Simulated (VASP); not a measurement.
# AlOs (Pm-3m) in VASP: a series of runs

The runs below take AlOs through relaxation of cell and atoms, single point, with PBEsol.

Everything below comes from runs of VASP 6.6.1. Logs are shortened: lines on timing, memory, paths and dates and some standing lists are left out, and cuts for length are marked.

### 1 The cell of the first run

The structure is cubic, space group Pm-3m (No. 221). The conventional cell has a = 2.993 Å, b = 2.993 Å, c = 2.993 Å, α = 90.00°, β = 90.00°, γ = 90.00°. Al (site symmetry m-3m) has 8 Os at 2.59 Å and 6 Al at 2.99 Å within 3.4 Å. Within 3.4 Å of Os (site symmetry m-3m) lie 8 Al at 2.59 Å and 6 Os at 2.99 Å.

### 2 Relaxation of cell and atoms, PBEsol, target pressure 15 GPa, at which the enthalpy is minimised

INCAR

```
SYSTEM = AlOs
PREC = Accurate ; ENCUT = 600
EDIFF = 1E-6 ; ISMEAR = -1
SIGMA = 0.08 ; LREAL = .False.
LASPH = .True. ; NELM = 60
ALGO = Normal ; ISIF = 3
LWAVE = .False. ; LCHARG = .False.
GGA = PS ; IBRION = 2
NSW = 100 ; EDIFFG = -0.002
PSTRESS = 150.0
```

KPOINTS

```
Automatic mesh
0
Gamma
  16 16 16
  0 0 0
```

POSCAR

```
AlOs
1.0
    2.9933022622      0.0000000000      0.0000000000
    0.0000000000      2.9933022622      0.0000000000
    0.0000000000      0.0000000000      2.9933022622
Al Os
1 1
Direct
    0.0000000000      0.0000000000      0.0000000000
    0.5000000000      0.5000000000      0.5000000000
```

Potentials or basis: VASP PAW PBE potentials, release 64 (Al, Os).

Launch:

```sh
> cat potpaw_PBE.64/Al/POTCAR potpaw_PBE.64/Os/POTCAR > POTCAR
> mpirun -np 1 vasp_std > vasp.out
```

OUTCAR:

```text
SYSTEM = AlOs
   PREC = Accurate
   ENCUT = 600
   EDIFF = 1E-6
   ISMEAR = -1
   LREAL = .False.
   LASPH = .True.
   NELM = 60
   ISIF = 3
   GGA = PS
   IBRION = 2
   NSW = 100
   EDIFFG = -0.002
   PSTRESS = 150.0

 ion  position               nearest neighbor table
   1  0.000  0.000  0.000-   2 2.59   2 2.59   2 2.59   2 2.59   2 2.59   2 2.59   2 2.59   2 2.59

   2  0.500  0.500  0.500-   1 2.59   1 2.59   1 2.59   1 2.59   1 2.59   1 2.59   1 2.59   1 2.59

  LATTYP: Found a simple cubic cell.
 ALAT       =     2.9933022622

  Lattice vectors:

 A1 = (   2.9933022622,   0.0000000000,   0.0000000000)
 A2 = (   0.0000000000,   2.9933022622,   0.0000000000)
 A3 = (   0.0000000000,   0.0000000000,   2.9933022622)

Analysis of symmetry for initial positions (statically):
=====================================================================
 Subroutine PRICEL returns:
 Original cell was already a primitive cell.

 Routine SETGRP: Setting up the symmetry group for a
 simple cubic supercell.

 Subroutine GETGRP returns: Found 48 space group operations
 (whereof 48 operations were pure point group operations)
 out of a pool of 48 trial point group operations.

The static configuration has the point symmetry O_h .

Analysis of symmetry for dynamics (positions and initial velocities):
=====================================================================
 Subroutine PRICEL returns:
 Original cell was already a primitive cell.

 Routine SETGRP: Setting up the symmetry group for a
 simple cubic supercell.

 Subroutine GETGRP returns: Found 48 space group operations
 (whereof 48 operations were pure point group operations)
 out of a pool of 48 trial point group operations.

The dynamic configuration has the point symmetry O_h .

 Subroutine INISYM returns: Found 48 space group operations
 (whereof 48 operations are pure point group operations),
 and found     1 'primitive' translations

----------------------------------------------------------------------------------------

                                     Primitive cell

  volume of cell :      26.8196

  direct lattice vectors                    reciprocal lattice vectors
     2.993302262  0.000000000  0.000000000     0.334079192  0.000000000  0.000000000
     0.000000000  2.993302262  0.000000000     0.000000000  0.334079192  0.000000000
     0.000000000  0.000000000  2.993302262     0.000000000  0.000000000  0.334079192

  length of vectors
     2.993302262  2.993302262  2.993302262     0.334079192  0.334079192  0.334079192

  position of ions in fractional coordinates (direct lattice)
     0.000000000  0.000000000  0.000000000
     0.500000000  0.500000000  0.500000000

  ion indices of the primitive-cell ions
   primitive index   ion index
                 1           1
                 2           2

----------------------------------------------------------------------------------------

 KPOINTS: Automatic mesh

Automatic generation of k-mesh.
 Grid dimensions read from file:
 generate k-points for:   16   16   16

 Generating k-lattice:

  Cartesian coordinates                     Fractional coordinates (reciprocal lattice)
     0.020879949  0.000000000  0.000000000     0.062500000  0.000000000  0.000000000
     0.000000000  0.020879949  0.000000000     0.000000000  0.062500000  0.000000000
     0.000000000  0.000000000  0.020879949     0.000000000  0.000000000  0.062500000

  Length of vectors
     0.020879949  0.020879949  0.020879949

  Shift w.r.t. Gamma in fractional coordinates (k-lattice)
     0.000000000  0.000000000  0.000000000

 Subroutine IBZKPT returns following result:
 ===========================================

 Found    165 irreducible k-points:

 Following reciprocal coordinates:
            Coordinates               Weight
  0.000000  0.000000  0.000000      1.000000
  0.062500  0.000000  0.000000      6.000000
  0.125000  0.000000  0.000000      6.000000
  0.187500  0.000000  0.000000      6.000000
  0.250000  0.000000  0.000000      6.000000
  0.312500  0.000000  0.000000      6.000000
[... 16 lines left out ...]
  0.437500  0.125000  0.000000     24.000000
  0.500000  0.125000  0.000000     12.000000
 [... further k-points ...]
   k-points           NKPTS =    165   k-points in BZ     NKDIM =    165   number of bands    NBANDS=      9
   number of dos      NEDOS =    301   number of ions     NIONS =      2
   total plane-waves  NPLWV =  13824
   dimension x,y,z NGX =    24 NGY =   24 NGZ =   24
   dimension x,y,z NGXF=    48 NGYF=   48 NGZF=   48
   ions per type =               1   1
   NGX,Y,Z   is equivalent  to a cutoff of  13.33, 13.33, 13.33 a.u.
   NGXF,Y,Z  is equivalent  to a cutoff of  26.66, 26.66, 26.66 a.u.
 SYSTEM =  AlOs
   PREC   = accura    normal or accurate (medium, high low for compatibility)
   ISTART =      0    job   : 0-new  1-cont  2-samecut
   ICHARG =      2    charge: 1-file 2-atom 10-const
   ISPIN  =      1    spin polarized calculation?
   LNONCOLLINEAR =      F non collinear calculations
   LSORBIT =      F    spin-orbit coupling
   LASPH  =      T    aspherical Exc in radial PAW
   ENCUT  =  600.0 eV  44.10 Ry    6.64 a.u.   5.98  5.98  5.98*2*pi/ulx,y,z
   NELM   =     60;   NELMIN=  2; NELMDL= -5     # of ELM steps
   EDIFF  = 0.1E-05   stopping-criterion for ELM
   LREAL  =      F    real-space projection
   EDIFFG = -.2E-02   stopping-criterion for IOM
   NSW    =    100    number of steps for IOM
   IBRION =      2    ionic relax: 0-MD 1-quasi-New 2-CG
   NFREE  =      1    steps in history (QN), initial steepest desc. (CG)
   ISIF   =      3    stress and relaxation
   ISYM   =      2    0-nonsym 1-usesym 2-fastsym
   POTIM  = 0.5000    time-step for ionic-motion
   TEBEG  =    0.0;   TEEND  =   0.0 temperature during run
   PSTRESS=  150.0 pullay stress
   NELECT =      11.0000    total number of electrons
   NUPDOWN=      -1.0000    fix difference up-down
   EMIN   =  10.00;   EMAX   =-10.00  energy-range for DOS
   EFERMI =   0.00;   METHOD = LEGACY
   ISMEAR =    -1;   SIGMA  =   0.08  broadening in eV -4-tet -1-fermi 0-gaus
   EFERMI_NEDOS =   21; number of points for ismear=-14 and -15
   IALGO  =     38    algorithm
   IMIX   =      4    mixing-type and parameters
     AMIX     =   0.40;   BMIX     =  1.00
     AMIX_MAG =   1.60;   BMIX_MAG =  1.00
  volume/ion in A,a.u.               =      13.41        90.49
  Fermi-wavevector in a.u.,A,eV,Ry     =   1.216340  2.298550 20.129603  1.479484
  Thomas-Fermi vector in A             =   2.351698
   LORBIT       =      0    0 simple, 1 ext, 2 COOP (PROOUT), +10 PAW based schemes
   GGA     = PS    functional components
   LHFCALC =     F    Hartree Fock is set to
   AEXX    =    0.0000 exact exchange contribution
   IVDW    =     0    specifies the selected vdW correction
   LEPSILON=     F    determine dielectric tensor
   LRPA    =     F    only Hartree local field effects (RPA)
 conjugate gradient relaxation of ions
 non-spin polarized calculation
  energy-cutoff  :      600.00
  volume of cell :       26.82
 maximum number of plane-waves:       912
 NGX is ok and might be reduce to    24
   NGX = 11   NGY = 11   NGZ = 11

--------------------------------------- Ionic step        1  -------------------------------------------

 number of electron      11.0000001 magnetization

 Free energy of the ion-electron system (eV)
  ---------------------------------------------------
  ext. energy  EPLUGINS =         0.00000000
  ---------------------------------------------------
  free energy    TOTEN  =       -17.09196210 eV

  energy without entropy =      -17.06326532  energy(sigma->0) =      -17.07761371

------------------------ aborting loop because EDIFF is reached ----------------------------------------

  FORCE on cell =-STRESS in cart. coord.  units (eV):
  Direction    XX          YY          ZZ          XY          YZ          ZX
  --------------------------------------------------------------------------------------
  -------------------------------------------------------------------------------------
  Total        0.0925576      0.0925576      0.0925576      0.0000000     -0.0000000      0.0000000
  in kB        5.5293106      5.5293106      5.5293106      0.0000000     -0.0000000      0.0000000
  external PRESSURE =    -144.4706894 kB  Pullay stress =     150.0000000 kB
[... 23 lines left out ...]
  enthalpy is  TOTEN    =       -14.5810448650 eV   P V=        2.5109172387

--------------------------------------- Ionic step        2  -------------------------------------------

 number of electron      11.0000000 magnetization

 E-fermi :  11.4638     XC(G=0): -13.6621

 val. band max:       11.4600003492   @ k =   0.3750   0.3750   0.3750
 cond. band min:      11.4811073742   @ k =   0.4375   0.3750   0.3125
 fundamental gap:      0.0211070250
 Fermi energy:        11.4637559977

 k-point     1 :       0.0000    0.0000    0.0000
  band No.  band energies     occupation
      1      -0.9409      2.00000
      2       5.9376      2.00000
      3       5.9376      2.00000
      4      12.0210      0.00189
      5      12.0210      0.00189
      6      12.0210      0.00189
      7      17.9371      0.00000
      8      17.9371      0.00000
      9      17.9371      0.00000
[... 463 lines left out ...]
  enthalpy is  TOTEN    =       -14.6429273485 eV   P V=        2.3911651083

--------------------------------------- Ionic step        7  -------------------------------------------

 number of electron      11.0000000 magnetization

 Free energy of the ion-electron system (eV)
  ---------------------------------------------------
  ext. energy  EPLUGINS =         0.00000000
  ---------------------------------------------------
  free energy    TOTEN  =       -17.03091572 eV

  energy without entropy =      -17.00431299  energy(sigma->0) =      -17.01761435

 E-fermi :   9.6145     XC(G=0): -12.9897

 val. band max:        9.6006882504   @ k =   0.3750   0.3750   0.3125
 cond. band min:       9.6190753422   @ k =   0.5000   0.4375   0.1250
 fundamental gap:      0.0183870918
 Fermi energy:         9.6145179339

 k-point     1 :       0.0000    0.0000    0.0000
  band No.  band energies     occupation
      1      -1.7491      2.00000
      2       5.0565      2.00000
      3       5.0565      2.00000
      4      10.0671      0.00696
      5      10.0671      0.00696
      6      10.0671      0.00696
      7      15.4637      0.00000
      8      15.4637      0.00000
      9      15.4637      0.00000
[... 305 lines left out ...]
  FREE ENERGIE OF THE ION-ELECTRON SYSTEM (eV)
  ---------------------------------------------------
  free  energy   TOTEN  =       -17.0309157191 eV

  energy  without entropy=      -17.0043129879  energy(sigma->0) =      -17.01761435

  enthalpy is  TOTEN    =       -14.6429751984 eV   P V=        2.3879405207

 reached required accuracy - stopping structural energy minimisation
```

It took 64 s on 1 thread of AMD EPYC 9R45 (Zen 5), shared host; peak memory 0.17 GiB.

What came out:

```yaml
Free_energy: -17.0309 eV
Relaxed_volume: 12.75 Å³/atom
Relaxed_cell: a = 2.944 Å, b = 2.944 Å, c = 2.944 Å, α = 90.00°, β = 90.00°, γ = 90.00°
Space_group_after_relaxing_to_0.1_Å: Pm-3m (No. 221)
Energy_change_on_relaxing_the_run_minimises_the_enthalpy: +30.5 meV/atom
Ionic_steps: 7
Pressure_after_relaxing: 15.0 GPa
Band_gap_on_the_k_mesh: zero (an odd number of electrons rules out a gap without spin polarisation)
```

The path:
```
step  energy change (eV)  largest force (eV/Å)  pressure (GPa)  volume (Å³)
   1              0.0000                0.0000            0.55        26.82
   2              0.8266                0.0000           69.70        22.39
   3              0.0553                0.0000           14.21        25.57
   4              0.0601                0.0000           14.88        25.52
   5              0.0626                0.0000           15.20        25.49
   6              0.0579                0.0000           14.57        25.54
   7              0.0610                0.0000           15.00        25.51
```

Final structure:
```
Al Os
1.0
     2.94361    0.00000    0.00000
     0.00000    2.94361    0.00000
     0.00000    0.00000    2.94361
Al Os
1 1
Direct
  0.00000 0.00000 0.00000
  0.50000 0.50000 0.50000
```

Levels at points of the mesh, in eV from the Fermi level:
| k point | band 4 | band 5 | band 6 | band 7 | band 8 | band 9 |
| --- | --- | --- | --- | --- | --- | --- |
| (0.00, 0.00, 0.00) | 0.45 | 0.45 | 0.45 | 5.85 | 5.85 | 5.85 |
| (0.50, 0.00, 0.00) | -1.98 | -1.98 | 0.83 | 2.83 | 6.99 | 10.80 |
| (0.50, 0.50, 0.00) | -1.94 | -1.43 | -1.43 | 2.38 | 4.80 | 7.98 |
| (0.50, 0.50, 0.50) | 2.52 | 2.52 | 2.54 | 3.61 | 3.61 | 3.61 |

Caveat: the cell is relaxed towards a set pressure, so the run minimises the enthalpy, not the energy; the PAW data sets were made with another functional, which shifts forces and pressure a little; spin-orbit coupling is left out, which moves the levels of the heavy elements.

(Part 1 of 2 ends here.)

The gap in the log of VASP goes by the Fermi energy; the results here count the filled bands.